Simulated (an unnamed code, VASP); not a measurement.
# Cross-check of MgO between VASP and the unnamed code, part 3 of 3

Wanted: the spread between two codes on one cell, functional and k mesh. The cell is taken from a series of runs on this material, whose earlier steps may have relaxed, scaled, displaced or heated it; both programs get it as it stands.

VASP 6.6.1 and the unnamed code.

So far: Starting point; the unnamed code: zone-centre phonons, PBEsol; VASP: zone-centre phonons, PBEsol.

## Step 3: VASP: zone-centre phonons, PBEsol (continued)

Level of this step: PBEsol; plane waves and PAW (Mg, O) (VASP).

Numbers of over 12 decimals in the logs are rounded to 6 here.

OUTCAR, selected parts (step 3):

```text
ion  position               nearest neighbor table
   1  0.333  0.667  0.004-   4 1.98   4 1.98   4 1.98   3 1.99   2 3.15   2 3.15   2 3.15   2 3.15
                             2 3.15   2 3.15
   2  0.667  0.333  0.504-   3 1.98   3 1.98   3 1.98   4 1.99   1 3.15   1 3.15   1 3.15   1 3.15
                             1 3.15   1 3.15
   3  0.333  0.667  0.401-   2 1.98   2 1.98   2 1.98   1 1.99
   4  0.667  0.333  0.901-   1 1.98   1 1.98   1 1.98   2 1.99

  LATTYP: Found a hexagonal cell.
 ALAT       =     3.3032685815
 C/A-ratio  =     1.5197425461

 Subroutine GETGRP returns: Found 12 space group operations
 (whereof  6 operations were pure point group operations)

The static configuration has the point symmetry C_3v.
 The point group associated with its full space group is C_6v.

 Found     48 irreducible k-points:

   k-points           NKPTS =     48   k-points in BZ     NKDIM =     48   number of bands    NBANDS=     14

   dimension x,y,z NGX =    28 NGY =   28 NGZ =   40
   dimension x,y,z NGXF=    56 NGYF=   56 NGZF=   80

   ENCUT  =  600.0 eV  44.10 Ry    6.64 a.u.   6.60  6.60 10.03*2*pi/ulx,y,z

   NELECT =      16.0000    total number of electrons

 k-points in reciprocal lattice and weights: Automatic mesh
   0.00000000  0.00000000  0.00000000       0.002
   0.11111111  0.00000000  0.00000000       0.012
   0.22222222  0.00000000  0.00000000       0.012
   0.33333333  0.00000000  0.00000000       0.012
   0.44444444  0.00000000  0.00000000       0.012
   0.11111111  0.11111111  0.00000000       0.012
   0.22222222  0.11111111  0.00000000       0.025
   0.33333333  0.11111111  0.00000000       0.025
   0.44444444  0.11111111  0.00000000       0.012
[...]
0.33333333  0.22222222  0.50000000       0.025
   0.33333333  0.33333333  0.50000000       0.004

 average (electrostatic) potential at core
       1 -36.3339       2 -36.3339       3 -71.3072       4 -71.3072

 POSITION                                       TOTAL-FORCE (eV/Angst)
 -----------------------------------------------------------------------------------
     -0.00000      1.90714      0.01862         0.000000      0.000000      0.001879
      1.65163      0.95357      2.52868        -0.000000      0.000000      0.001879
     -0.00000      1.90714      2.01252        -0.000000      0.000000     -0.001879
      1.65163      0.95357      4.52257         0.000000     -0.000000     -0.001879
 -----------------------------------------------------------------------------------
    total drift:                               -0.000000     -0.000000      0.000796

 MACROSCOPIC STATIC DIELECTRIC TENSOR (including local field effects in DFT)
 ------------------------------------------------------
           2.975528    -0.000000     0.000000
          -0.000000     2.975528    -0.000000
           0.000000     0.000000     3.085440
 ------------------------------------------------------

 PIEZOELECTRIC TENSOR (including local field effects)  for field in x, y, z        (C/m^2)
          XX          YY          ZZ          XY          YZ          ZX
  --------------------------------------------------------------------------------
  x    -0.00000    -0.00000     0.00000    -0.00000    -0.00000     0.07495
  y     0.00000     0.00000     0.00000    -0.00000     0.07495    -0.00000
  z     0.04917     0.04917    -0.00695    -0.00000     0.00000     0.00000

 BORN EFFECTIVE CHARGES (including local field effects) (in |e|, cummulative output)
 ---------------------------------------------------------------------------------
 ion    1
    1     1.79366    -0.00000     0.00000
    2    -0.00000     1.79366     0.00000
    3    -0.00000    -0.00000     1.90025
 ion    2
    1     1.79366    -0.00000     0.00000
    2    -0.00000     1.79366    -0.00000
    3     0.00000     0.00000     1.90025
 ion    3
    1    -1.79366     0.00000     0.00000
    2     0.00000    -1.79366     0.00000
    3     0.00000     0.00000    -1.90025
 ion    4
    1    -1.79366     0.00000    -0.00000
    2     0.00000    -1.79366     0.00000
    3    -0.00000    -0.00000    -1.90025

 Eigenvectors and eigenvalues of the dynamical matrix
 ----------------------------------------------------

   1 f  =   15.694939 THz    98.614208 2PiTHz  523.526799 cm-1    64.909021 meV
             X         Y         Z           dx          dy          dz
     -0.000000  1.907143  0.018624    -0.321288    0.308770    0.000000
      1.651634  0.953572  2.528683    -0.321288    0.308770   -0.000000
     -0.000000  1.907143  2.012516     0.395859   -0.380435    0.000000
      1.651634  0.953572  4.522575     0.395859   -0.380435   -0.000000

   2 f  =   15.694939 THz    98.614208 2PiTHz  523.526799 cm-1    64.909021 meV
             X         Y         Z           dx          dy          dz
     -0.000000  1.907143  0.018624     0.308770    0.321288   -0.000000
      1.651634  0.953572  2.528683     0.308770    0.321288    0.000000
     -0.000000  1.907143  2.012516    -0.380435   -0.395859   -0.000000
      1.651634  0.953572  4.522575    -0.380435   -0.395859    0.000000

   3 f  =   15.632521 THz    98.222024 2PiTHz  521.444760 cm-1    64.650881 meV
             X         Y         Z           dx          dy          dz
     -0.000000  1.907143  0.018624     0.000000    0.000000   -0.037961
      1.651634  0.953572  2.528683    -0.000000   -0.000000    0.037961
     -0.000000  1.907143  2.012516     0.000000    0.000000   -0.706087
      1.651634  0.953572  4.522575    -0.000000   -0.000000    0.706087

   4 f  =   15.613163 THz    98.100397 2PiTHz  520.799064 cm-1    64.570825 meV
             X         Y         Z           dx          dy          dz
     -0.000000  1.907143  0.018624     0.306891   -0.294937    0.000000
      1.651634  0.953572  2.528683    -0.306891    0.294937   -0.000000
     -0.000000  1.907143  2.012516     0.407119   -0.391260    0.000000
      1.651634  0.953572  4.522575    -0.407119    0.391260   -0.000000

   5 f  =   15.613163 THz    98.100397 2PiTHz  520.799064 cm-1    64.570825 meV
             X         Y         Z           dx          dy          dz
     -0.000000  1.907143  0.018624    -0.294937   -0.306891    0.000000
      1.651634  0.953572  2.528683     0.294937    0.306891   -0.000000
     -0.000000  1.907143  2.012516    -0.391260   -0.407119   -0.000000
      1.651634  0.953572  4.522575     0.391260    0.407119    0.000000

   6 f  =   13.028181 THz    81.858476 2PiTHz  434.573346 cm-1    53.880204 meV
             X         Y         Z           dx          dy          dz
     -0.000000  1.907143  0.018624     0.000000    0.000000   -0.445540
      1.651634  0.953572  2.528683    -0.000000    0.000000   -0.445540
     -0.000000  1.907143  2.012516     0.000000   -0.000000    0.549084
      1.651634  0.953572  4.522575    -0.000000   -0.000000    0.549084

   7 f  =   12.978688 THz    81.547500 2PiTHz  432.922421 cm-1    53.675515 meV
             X         Y         Z           dx          dy          dz
     -0.000000  1.907143  0.018624    -0.000000   -0.000000   -0.706087
      1.651634  0.953572  2.528683     0.000000    0.000000    0.706087
     -0.000000  1.907143  2.012516    -0.000000   -0.000000    0.037961
      1.651634  0.953572  4.522575     0.000000    0.000000   -0.037961

   8 f  =    5.744210 THz    36.091934 2PiTHz  191.606212 cm-1    23.756132 meV
             X         Y         Z           dx          dy          dz
     -0.000000  1.907143  0.018624     0.407125   -0.391253   -0.000000
      1.651634  0.953572  2.528683    -0.407125    0.391253    0.000000
     -0.000000  1.907143  2.012516    -0.306896    0.294932    0.000000
      1.651634  0.953572  4.522575     0.306896   -0.294932    0.000000

   9 f  =    5.744210 THz    36.091934 2PiTHz  191.606212 cm-1    23.756132 meV
             X         Y         Z           dx          dy          dz
     -0.000000  1.907143  0.018624    -0.391253   -0.407125    0.000000
      1.651634  0.953572  2.528683     0.391253    0.407125    0.000000
     -0.000000  1.907143  2.012516     0.294932    0.306896    0.000000
      1.651634  0.953572  4.522575    -0.294932   -0.306896    0.000000

  10 f/i=    0.000524 THz     0.003294 2PiTHz    0.017489 cm-1     0.002168 meV
             X         Y         Z           dx          dy          dz
     -0.000000  1.907143  0.018624     0.000000    0.000000   -0.549084
      1.651634  0.953572  2.528683     0.000000    0.000000   -0.549084
     -0.000000  1.907143  2.012516     0.000000    0.000000   -0.445540
      1.651634  0.953572  4.522575     0.000000    0.000000   -0.445540

  11 f/i=    0.002510 THz     0.015772 2PiTHz    0.083732 cm-1     0.010381 meV
             X         Y         Z           dx          dy          dz
     -0.000000  1.907143  0.018624     0.283305    0.470291    0.000000
      1.651634  0.953572  2.528683     0.283305    0.470291    0.000000
     -0.000000  1.907143  2.012516     0.229937    0.381699    0.000000
      1.651634  0.953572  4.522575     0.229937    0.381699    0.000000

  12 f/i=    0.002510 THz     0.015772 2PiTHz    0.083732 cm-1     0.010381 meV
             X         Y         Z           dx          dy          dz
     -0.000000  1.907143  0.018624    -0.470291    0.283305    0.000000
      1.651634  0.953572  2.528683    -0.470291    0.283305    0.000000
     -0.000000  1.907143  2.012516    -0.381699    0.229937    0.000000
      1.651634  0.953572  4.522575    -0.381699    0.229937    0.000000

 MACROSCOPIC STATIC DIELECTRIC TENSOR IONIC CONTRIBUTION
 ------------------------------------------------------
           2.523719    -0.000000     0.000000
          -0.000000     2.523719     0.000000
           0.000000     0.000000     4.111053
 ------------------------------------------------------

 ELASTIC MODULI CONTR FROM IONIC RELAXATION (kBar)
 Direction    XX          YY          ZZ          XY          YZ          ZX
 --------------------------------------------------------------------------------
 XX        -645.9658    289.7886    466.0050      0.0000     -0.0000     -0.0000
 YY         289.7886   -645.9658    466.0050      0.0000     -0.0000     -0.0000
 ZZ         466.0050    466.0050  -1219.3967     -0.0000      0.0000      0.0000
 XY           0.0000      0.0000     -0.0000   -467.8772      0.0000     -0.0000
 YZ          -0.0000      0.0000      0.0000      0.0000    -92.4648      0.0000
 ZX           0.0000     -0.0000      0.0000      0.0000      0.0000    -98.5691
 --------------------------------------------------------------------------------

 PIEZOELECTRIC TENSOR IONIC CONTR  for field in x, y, z        (C/m^2)
          XX          YY          ZZ          XY          YZ          ZX
  --------------------------------------------------------------------------------
  x     0.00000    -0.00000     0.00000     0.00000     0.00000    -0.46931
  y    -0.00000    -0.00000     0.00000     0.00000    -0.45455     0.00000
  z    -0.80513    -0.80513     2.10679     0.00000    -0.00000    -0.00000
```

## Step 4: Differences

Known differences besides the potentials themselves: fixed occupations in the unnamed code, narrow Gaussian smearing in VASP; VASP's response is taken on the typed mesh, the unnamed code refines its own for the field response alone; the data sets hold 32 valence electrons in the unnamed code (on its PAW soft_1 files) and 16 in VASP; the cutoff is 420 eV in the unnamed code and 600 eV in VASP; the unnamed code makes its cores anew for this functional, VASP keeps those of its PBE data sets. Total energies have different zeros and are not compared.

The two programs side by side:

```csv
quantity,unnamed code,VASP,difference
ε∞ xx,3.03,2.98,+1.68 %
ε∞ yy,3.03,2.98,+1.68 %
ε∞ zz,3.14,3.09,+1.63 %
Born charge of Mg1 (mean of the diagonal) (e),1.83,1.83,0.00
Born charge of O3 (mean of the diagonal) (e),-1.83,-1.83,0.00
optical mode 1 to 2 (cm⁻¹),190.8,191.6,-0.40 %
optical mode 3 (cm⁻¹),430.0,432.9,-0.68 %
optical mode 4 (cm⁻¹),431.2,434.6,-0.78 %
optical mode 5 to 6 (cm⁻¹),516.9,520.8,-0.75 %
optical mode 7 (cm⁻¹),517.1,521.4,-0.83 %
optical mode 8 to 9 (cm⁻¹),519.8,523.5,-0.72 %
```

Modes are paired by rising frequency, not by their patterns, so a pair may set unlike modes beside each other; they are those without the splitting of longitudinal modes.

## Step 5: What came out

```
r.m.s. difference of the optical zone-centre modes, each program's sorted by frequency (zone-centre phonons, PBEsol) : 3.3 cm⁻¹
difference in ε∞ xx (zone-centre phonons, PBEsol)                                                                    : +1.7 %
```

**Reading.** The r.m.s. difference of the optical zone-centre modes, each program's sorted by frequency is 3.3 cm⁻¹ (zone-centre phonons, PBEsol). The data sets hold unlike numbers of valence electrons (32 in the unnamed code and 16 in VASP), so part of the differences may come from the potentials. Among the rows given in per cent, the largest difference of the zone-centre phonons, PBEsol pair is in ε∞ xx, +1.7 %. How closely two codes agree says nothing of how well the functional describes the real material.

Run times and hardware (PBEsol, MgO, 4 atoms, k-mesh 9×9×6), on shared hosts:

| program | run | cutoff | hardware | wall time |
| --- | --- | --- | --- | --- |
| VASP | DFPT phonons and dielectric response | 600 eV | 2 MPI ranks of Intel Xeon Platinum 8559C (Emerald Rapids) | not given |
| unnamed code | DFPT phonons | 420 eV | 4 threads of Arm Neoverse V1 | 42 s |

[Lines on the potential files, build, host, timing and source positions are cut from VASP's logs without a mark.]

[Logs are printed without paths, hosts, clocks, repeated set-up lines and the standing remarks that a program may print on its own settings, such as how far it seeks lower states.]

[Hosts, paths, dates, database ids (printed as entryN), source tags and the programs' standing remarks are cut or masked in the printed files.]

[VASP runs that did not converge can be left out without a line of their own.]
